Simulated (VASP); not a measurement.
A run of VASP 6.6.1:

The input INCAR:

```
ALGO     = Normal         # electronic algorithm
EDIFF    = 1E-6           # SCF threshold, eV
EDIFFG   = -0.02          # ionic threshold
ENCUT    = 600            # plane-wave cutoff, eV
GGA      = PS             # functional
GGA_COMPAT= False        
IBRION   = 2              # ionic algorithm
ISIF     = 3              # what is computed and relaxed
ISMEAR   = -1             # smearing method
LASPH    = True           # aspherical terms in the spheres
LCHARG   = False          # write CHGCAR
LMAXMIX  = 4              # l up to which the mixer works
LNONCOLLINEAR= True           # non-collinear magnetism
LORBIT   = 11             # projections on sites
LREAL    = False          # projectors in reciprocal space
LSORBIT  = True           # spin-orbit coupling
LWAVE    = False          # write WAVECAR
MAGMOM   = 0 0 0 0 0 0 0 0 0 # initial moments
NELM     = 60             # most SCF steps
NSW      = 60             # ionic steps
PREC     = Accurate       # precision mode
SIGMA    = 0.05           # smearing width, eV
```

Contents of KPOINTS:

```
k-points
0
Gamma
  8 8 8
```

Contents of POSCAR:

```
Mo2N
1.0
    1.4407811828      0.8318354037      5.0020960731
   -1.4407811828      0.8318354037      5.0020960731
    0.0000000000     -1.6636708075      5.0020960731
Mo N
2 1
Direct
    0.7571085200      0.7571085200      0.7571085200
    0.2428914800      0.2428914800      0.2428914800
    0.0000000000      0.0000000000      0.0000000000
```

Potentials or basis: VASP PAW PBE potentials, release 64 (Mo_sv, N).

Launch:

```console
$ cat potpaw_PBE.64/Mo_sv/POTCAR potpaw_PBE.64/N/POTCAR > POTCAR
$ mpirun -np 1 vasp_ncl > vasp.out
```

Hardware: 1 thread of Intel(R) Xeon(R) 6975P-C (Granite Rapids), on a shared host.

Task: How long does it take, and how much memory?

Result: Run time: 34 min on 1 thread of Intel(R) Xeon(R) 6975P-C (Granite Rapids), on a shared host, peak memory 0.66 GiB. Counts: scf iterations 48, k points 65, ion steps 6.
